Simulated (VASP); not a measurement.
# LiAg3 (Pm-3m) in VASP: a series of runs

LiAg3 is run at these levels: PBEsol; tasks: single point.

Everything below comes from runs of VASP 6.6.1. Logs are shortened: lines on timing, memory, paths and dates and some standing lists are left out, and cuts for length are marked.

## (1) The cell of the first run

It takes space group Pm-3m (No. 221, cubic). Conventional cell: a = 3.995 Å, b = 3.995 Å, c = 3.995 Å, α = 90.00°, β = 90.00°, γ = 90.00°. Within 3.7 Å of Li (site symmetry m-3m) lie 12 Ag at 2.83 Å. Within 3.7 Å of Ag (site symmetry 4/mmm) lie 4 Li at 2.83 Å and 8 Ag at 2.83 Å.

## (2) Single point, PBEsol

File INCAR:

```
SYSTEM = LiAg3
ALGO = Normal
EDIFF = 1E-6
ENCUT = 520
GGA = PS
ISIF = 2
ISMEAR = 0
LASPH = .TRUE.
LCHARG = .FALSE.
LREAL = .FALSE.
LWAVE = .FALSE.
NBANDS = 26
NELM = 60
PREC = Accurate
SIGMA = 0.01
```

File KPOINTS:

```
k-points
0
G
  7 7 7
  0 0 0
```

File POSCAR:

```
LiAg3
1.0
    3.9954735910      0.0000000000      0.0000000000
    0.0000000000      3.9954735910      0.0000000000
    0.0000000000      0.0000000000      3.9954735910
Li Ag
1 3
Direct
    0.0000000000      0.0000000000      0.0000000000
    0.0000000000      0.5000000000      0.5000000000
    0.5000000000      0.0000000000      0.5000000000
    0.5000000000      0.5000000000      0.0000000000
```

Potentials or basis: VASP PAW PBE potentials, release 64 (Li_sv, Ag).

Started as:

```bash
cat potpaw_PBE.64/Li_sv/POTCAR potpaw_PBE.64/Ag/POTCAR > POTCAR
mpirun -np 1 vasp_std > vasp.out
```

OUTCAR:

```text
SYSTEM = LiAg3
   EDIFF = 1E-6
   ENCUT = 520
   GGA = PS
   ISIF = 2
   ISMEAR = 0
   LASPH = .TRUE.
   LREAL = .FALSE.
   NELM = 60
   PREC = Accurate

 ion  position               nearest neighbor table
   1  0.000  0.000  0.000-   2 2.83   3 2.83   4 2.83   2 2.83   3 2.83   2 2.83   4 2.83   2 2.83
                             3 2.83   4 2.83   3 2.83   4 2.83
   2  0.000  0.500  0.500-   1 2.83   3 2.83   4 2.83   1 2.83   4 2.83   1 2.83   3 2.83   1 2.83
                             3 2.83   4 2.83   4 2.83   3 2.83
   3  0.500  0.000  0.500-   1 2.83   2 2.83   4 2.83   1 2.83   4 2.83   2 2.83   4 2.83   4 2.83
                             1 2.83   2 2.83   1 2.83   2 2.83
   4  0.500  0.500  0.000-   1 2.83   2 2.83   3 2.83   2 2.83   3 2.83   1 2.83   3 2.83   3 2.83
                             1 2.83   2 2.83   2 2.83   1 2.83

  LATTYP: Found a simple cubic cell.
 ALAT       =     3.9954735910

  Lattice vectors:

 A1 = (   3.9954735910,   0.0000000000,   0.0000000000)
 A2 = (   0.0000000000,   3.9954735910,   0.0000000000)
 A3 = (   0.0000000000,   0.0000000000,   3.9954735910)

Analysis of symmetry for initial positions (statically):
=====================================================================
 Subroutine PRICEL returns:
 Original cell was already a primitive cell.

 Routine SETGRP: Setting up the symmetry group for a
 simple cubic supercell.

 Subroutine GETGRP returns: Found 48 space group operations
 (whereof 48 operations were pure point group operations)
 out of a pool of 48 trial point group operations.

The static configuration has the point symmetry O_h .

Analysis of symmetry for dynamics (positions and initial velocities):
=====================================================================
 Subroutine PRICEL returns:
 Original cell was already a primitive cell.

 Routine SETGRP: Setting up the symmetry group for a
 simple cubic supercell.

 Subroutine GETGRP returns: Found 48 space group operations
 (whereof 48 operations were pure point group operations)
 out of a pool of 48 trial point group operations.

The dynamic configuration has the point symmetry O_h .

 Subroutine INISYM returns: Found 48 space group operations
 (whereof 48 operations are pure point group operations),
 and found     1 'primitive' translations

----------------------------------------------------------------------------------------

                                     Primitive cell

  volume of cell :      63.7830

  direct lattice vectors                    reciprocal lattice vectors
     3.995473591  0.000000000  0.000000000     0.250283221  0.000000000  0.000000000
     0.000000000  3.995473591  0.000000000     0.000000000  0.250283221  0.000000000
     0.000000000  0.000000000  3.995473591     0.000000000  0.000000000  0.250283221

  length of vectors
     3.995473591  3.995473591  3.995473591     0.250283221  0.250283221  0.250283221

  position of ions in fractional coordinates (direct lattice)
     0.000000000  0.000000000  0.000000000
     0.000000000  0.500000000  0.500000000
     0.500000000  0.000000000  0.500000000
     0.500000000  0.500000000  0.000000000

  ion indices of the primitive-cell ions
   primitive index   ion index
                 1           1
                 2           2
                 3           3
                 4           4

----------------------------------------------------------------------------------------

 KPOINTS: k-points

Automatic generation of k-mesh.
 Grid dimensions read from file:
 generate k-points for:    7    7    7

 Generating k-lattice:

  Cartesian coordinates                     Fractional coordinates (reciprocal lattice)
     0.035754746  0.000000000  0.000000000     0.142857143  0.000000000  0.000000000
     0.000000000  0.035754746  0.000000000     0.000000000  0.142857143  0.000000000
     0.000000000  0.000000000  0.035754746     0.000000000  0.000000000  0.142857143

  Length of vectors
     0.035754746  0.035754746  0.035754746

  Shift w.r.t. Gamma in fractional coordinates (k-lattice)
     0.000000000  0.000000000  0.000000000

 Subroutine IBZKPT returns following result:
 ===========================================

 Found     20 irreducible k-points:

 Following reciprocal coordinates:
            Coordinates               Weight
  0.000000  0.000000  0.000000      1.000000
  0.142857  0.000000  0.000000      6.000000
  0.285714  0.000000  0.000000      6.000000
  0.428571  0.000000  0.000000      6.000000
  0.142857  0.142857  0.000000     12.000000
  0.285714  0.142857  0.000000     24.000000
[... 12 lines left out ...]
  0.428571  0.428571  0.285714     24.000000
  0.428571  0.428571  0.428571      8.000000
   k-points           NKPTS =     20   k-points in BZ     NKDIM =     20   number of bands    NBANDS=     26
   number of dos      NEDOS =    301   number of ions     NIONS =      4
   total plane-waves  NPLWV =  27000
   dimension x,y,z NGX =    30 NGY =   30 NGZ =   30
   dimension x,y,z NGXF=    60 NGYF=   60 NGZF=   60
   ions per type =               1   3
   NGX,Y,Z   is equivalent  to a cutoff of  12.48, 12.48, 12.48 a.u.
   NGXF,Y,Z  is equivalent  to a cutoff of  24.97, 24.97, 24.97 a.u.
 SYSTEM =  LiAg3
   PREC   = accura    normal or accurate (medium, high low for compatibility)
   ISTART =      0    job   : 0-new  1-cont  2-samecut
   ICHARG =      2    charge: 1-file 2-atom 10-const
   ISPIN  =      1    spin polarized calculation?
   LNONCOLLINEAR =      F non collinear calculations
   LSORBIT =      F    spin-orbit coupling
   LASPH  =      T    aspherical Exc in radial PAW
   ENCUT  =  520.0 eV  38.22 Ry    6.18 a.u.   7.43  7.43  7.43*2*pi/ulx,y,z
   NELM   =     60;   NELMIN=  2; NELMDL= -5     # of ELM steps
   EDIFF  = 0.1E-05   stopping-criterion for ELM
   LREAL  =      F    real-space projection
   EDIFFG = 0.1E-04   stopping-criterion for IOM
   NSW    =      0    number of steps for IOM
   IBRION =     -1    ionic relax: 0-MD 1-quasi-New 2-CG
   NFREE  =      0    steps in history (QN), initial steepest desc. (CG)
   ISIF   =      2    stress and relaxation
   ISYM   =      2    0-nonsym 1-usesym 2-fastsym
   POTIM  = 0.5000    time-step for ionic-motion
   TEBEG  =    0.0;   TEEND  =   0.0 temperature during run
   PSTRESS=    0.0 pullay stress
   NELECT =      36.0000    total number of electrons
   NUPDOWN=      -1.0000    fix difference up-down
   EMIN   =  10.00;   EMAX   =-10.00  energy-range for DOS
   EFERMI =   0.00;   METHOD = LEGACY
   ISMEAR =     0;   SIGMA  =   0.01  broadening in eV -4-tet -1-fermi 0-gaus
   EFERMI_NEDOS =   21; number of points for ismear=-14 and -15
   IALGO  =     38    algorithm
   IMIX   =      4    mixing-type and parameters
     AMIX     =   0.40;   BMIX     =  1.00
     AMIX_MAG =   1.60;   BMIX_MAG =  1.00
  volume/ion in A,a.u.               =      15.95       107.61
  Fermi-wavevector in a.u.,A,eV,Ry     =   1.352926  2.556660 24.904226  1.830409
  Thomas-Fermi vector in A             =   2.480224
   LORBIT       =      0    0 simple, 1 ext, 2 COOP (PROOUT), +10 PAW based schemes
   GGA     = PS    functional components
   LHFCALC =     F    Hartree Fock is set to
   AEXX    =    0.0000 exact exchange contribution
   IVDW    =     0    specifies the selected vdW correction
   LEPSILON=     F    determine dielectric tensor
   LRPA    =     F    only Hartree local field effects (RPA)
 non-spin polarized calculation
 Gauss-broadening in eV      SIGMA  =   0.01
  energy-cutoff  :      520.00
  volume of cell :       63.78
 maximum number of plane-waves:      1743
 NGX is ok and might be reduce to    30
   NGX = 15   NGY = 15   NGZ = 15

 number of electron      35.9999967 magnetization

 Free energy of the ion-electron system (eV)
  ---------------------------------------------------
  ext. energy  EPLUGINS =         0.00000000
  ---------------------------------------------------
  free energy    TOTEN  =       -12.43304952 eV

  energy without entropy =      -12.43281597  energy(sigma->0) =      -12.43293274

 E-fermi :   6.9556     XC(G=0): -11.5830

 val. band max:        6.9521106145   @ k =   0.4286   0.4286   0.4286
 cond. band min:       7.0335081098   @ k =   0.2857   0.2857   0.0000
 fundamental gap:      0.0813974953
 Fermi energy:         6.9555667855

 k-point     1 :       0.0000    0.0000    0.0000
  band No.  band energies     occupation
      1     -38.0274      2.00000
      2      -0.3922      2.00000
      3       0.6407      2.00000
      4       0.9926      2.00000
      5       0.9926      2.00000
      6       0.9926      2.00000
[... 18 lines left out ...]
     25      17.0353      0.00000
     26      17.0353      0.00000

 k-point     2 :       0.1429    0.0000    0.0000
  band No.  band energies     occupation
      1     -38.0274      2.00000
      2      -0.2030      2.00000
      3       0.7544      2.00000
      4       1.0293      2.00000
      5       1.0846      2.00000
      6       1.0846      2.00000
[... 18 lines left out ...]
     25      16.7523      0.00000
     26      17.2853      0.00000

 k-point     3 :       0.2857    0.0000    0.0000
  band No.  band energies     occupation
      1     -38.0271      2.00000
      2       0.2857      2.00000
      3       0.9992      2.00000
      4       1.1193      2.00000
      5       1.3505      2.00000
      6       1.3505      2.00000
[... 18 lines left out ...]
     25      15.9914      0.00000
     26      16.3929      0.00000

 k-point     4 :       0.4286    0.0000    0.0000
  band No.  band energies     occupation
      1     -38.0270      2.00000
      2       0.7471      2.00000
      3       1.1237      2.00000
      4       1.2010      2.00000
      5       1.7264      2.00000
      6       1.7264      2.00000
[... 18 lines left out ...]
     25      15.3284      0.00000
     26      15.9593      0.00000
[... 380 lines left out ...]
      1     -38.0266      2.00000
      2       0.9174      2.00000
      3       1.2897      2.00000
      4       1.4433      2.00000
      5       1.5355      2.00000
      6       1.8849      2.00000
[... 18 lines left out ...]
     25      19.4259      0.00000
     26      19.7408      0.00000

 k-point    19 :       0.4286    0.4286    0.2857
  band No.  band energies     occupation
      1     -38.0266      2.00000
      2       0.9851      2.00000
      3       1.1984      2.00000
      4       1.2114      2.00000
      5       1.2963      2.00000
      6       2.0138      2.00000
[... 18 lines left out ...]
     25      20.1520      0.00000
     26      21.1250      0.00000

 k-point    20 :       0.4286    0.4286    0.4286
  band No.  band energies     occupation
      1     -38.0266      2.00000
      2       0.9242      2.00000
      3       1.0425      2.00000
      4       1.0448      2.00000
      5       1.0448      2.00000
      6       2.0534      2.00000
[... 18 lines left out ...]
     25      22.1050      0.00000
     26      22.1252      0.00000

------------------------ aborting loop because EDIFF is reached ----------------------------------------

  FORCE on cell =-STRESS in cart. coord.  units (eV):
  Direction    XX          YY          ZZ          XY          YZ          ZX
  --------------------------------------------------------------------------------------
  -------------------------------------------------------------------------------------
  Total       -0.0698604     -0.0698604     -0.0698604      0.0000000     -0.0000000     -0.0000000
  in kB       -1.7548367     -1.7548367     -1.7548367      0.0000000     -0.0000000     -0.0000000
  external PRESSURE =      -1.7548367 kB  Pullay stress =       0.0000000 kB

 VOLUME and BASIS-vectors are now :
 -----------------------------------------------------------------------------
  energy-cutoff  :      520.00
  volume of cell :       63.78
      direct lattice vectors                 reciprocal lattice vectors
     3.995473591  0.000000000  0.000000000     0.250283221  0.000000000  0.000000000
     0.000000000  3.995473591  0.000000000     0.000000000  0.250283221  0.000000000
     0.000000000  0.000000000  3.995473591     0.000000000  0.000000000  0.250283221

 POSITION                                       TOTAL-FORCE (eV/Angst)
 -----------------------------------------------------------------------------------
      0.00000      0.00000      0.00000         0.000000      0.000000      0.000000
      0.00000      1.99774      1.99774         0.000000      0.000000      0.000000
      1.99774      0.00000      1.99774         0.000000      0.000000      0.000000
      1.99774      1.99774      0.00000         0.000000      0.000000      0.000000
 -----------------------------------------------------------------------------------
    total drift:                                0.000000      0.000000     -0.000000

  FREE ENERGIE OF THE ION-ELECTRON SYSTEM (eV)
  ---------------------------------------------------
  free  energy   TOTEN  =       -12.4330495166 eV

  energy  without entropy=      -12.4328159698  energy(sigma->0) =      -12.43293274
```

Run time: 25 s. Hardware: 1 thread of Intel Xeon 8259CL, shared host; peak memory 0.18 GiB.

What came out:

| Quantity | Value |
| --- | --- |
| Free energy | -12.4330 eV |
| Band gap on the k mesh | zero (bands 18 and 19 overlap by 1.96 eV) |

Levels at points of the mesh, in eV from the Fermi level:
| k point | band 14 | band 15 | band 16 | band 17 | band 18 | band 19 | band 20 | band 21 | band 22 | band 23 |
| --- | --- | --- | --- | --- | --- | --- | --- | --- | --- | --- |
| (0.00, 0.00, 0.00) | -2.85 | -2.58 | -2.58 | -2.58 | 1.76 | 1.76 | 1.76 | 6.44 | 6.44 | 9.17 |

Caveat: the cutoff is under 1.25 times the usual one of these potentials, so pressure, stress and relaxed cells hold a basis-set (Pulay) error; the PAW data sets were made with another functional, which shifts forces and pressure a little.

## (3) Single point, PBEsol

This run uses another cell than the first one, of 16.55 Å³/atom.

INCAR: that of step 2 with these lines changed.

```diff
@@ -12,3 +12,3 @@
 NBANDS = 26
-NELM = 60
+NELM = 80
 PREC = Accurate
```

KPOINTS is that of step 2.

File POSCAR:

```
LiAg3
1.0
    4.0451280000      0.0000000000      0.0000000000
    0.0000000000      4.0451280000      0.0000000000
    0.0000000000      0.0000000000      4.0451280000
Li Ag
1 3
Direct
    0.0000000000      0.0000000000      0.0000000000
    0.0000000000      0.5000000000      0.5000000000
    0.5000000000      0.0000000000      0.5000000000
    0.5000000000      0.5000000000      0.0000000000
```

Potentials or basis: VASP PAW PBE potentials, release 64 (Li_sv, Ag).

Started as:

```bash
cat potpaw_PBE.64/Li_sv/POTCAR potpaw_PBE.64/Ag/POTCAR > POTCAR
mpirun -np 1 vasp_std > vasp.out
```

It took 28 s on 1 thread of Intel Xeon 8259CL, shared host; peak memory 0.18 GiB.

The run converged. Its results:

| Item | Value |
| --- | --- |
| Free energy | -12.4096 eV |
| Band gap on the k mesh | zero (bands 18 and 19 overlap by 2.03 eV) |

Levels at points of the mesh, in eV from the Fermi level:
| k point | band 14 | band 15 | band 16 | band 17 | band 18 | band 19 | band 20 | band 21 | band 22 | band 23 |
| --- | --- | --- | --- | --- | --- | --- | --- | --- | --- | --- |
| (0.00, 0.00, 0.00) | -2.91 | -2.64 | -2.64 | -2.64 | 1.73 | 1.73 | 1.73 | 6.12 | 6.12 | 8.83 |

Caveat: the cutoff is under 1.25 times the usual one of these potentials, so pressure, stress and relaxed cells hold a basis-set (Pulay) error; the PAW data sets were made with another functional, which shifts forces and pressure a little.

The gap in the log of VASP goes by the Fermi energy; the results here count the filled bands.